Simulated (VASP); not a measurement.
Ca3PbO, 5 atoms in the cell. Symmetry: Pm-3m, No. 221, cubic system. Conventional cell: a = 4.847 Å, b = 4.847 Å, c = 4.847 Å, α = 90.00°, β = 90.00°, γ = 90.00°. Pb (site symmetry m-3m) is surrounded by 12 Ca at 3.43 Å. Around Ca (site symmetry 4/mmm) lie 2 O at 2.42 Å. O (site symmetry m-3m) has 6 Ca at 2.42 Å as nearest neighbours. 

```yaml
Program: VASP 6.6.1
Task: single point
Functional: PBE
Potentials_or_basis: VASP PAW PBE potentials, release 64 (Pb_d, Ca_sv, O)
Cutoff: 520 eV
k_mesh: 6 × 6 × 6
Occupations: gaussian, width 0.012 eV
Spin: no spin polarisation
Further_INCAR_settings: ALGO = Fast; EDIFF = 1e-06; NBANDS = 33
```

Potentials or basis: VASP PAW PBE potentials, release 64 (Pb_d, Ca_sv, O).

Run with:

```sh
$ cat potpaw_PBE.64/Pb_d/POTCAR potpaw_PBE.64/Ca_sv/POTCAR potpaw_PBE.64/O/POTCAR > POTCAR
$ mpirun -np 1 vasp_std > vasp.out
```

Hardware: 1 thread of AMD EPYC 9R45 (Zen 5), on a shared host.

**Question.** How long does it take, and how much memory?

**Answer.** Wall time 78 s on 1 thread of AMD EPYC 9R45 (Zen 5), with other jobs on the host, peak memory 0.21 GiB. Counts: scf iterations 25, k points 20.
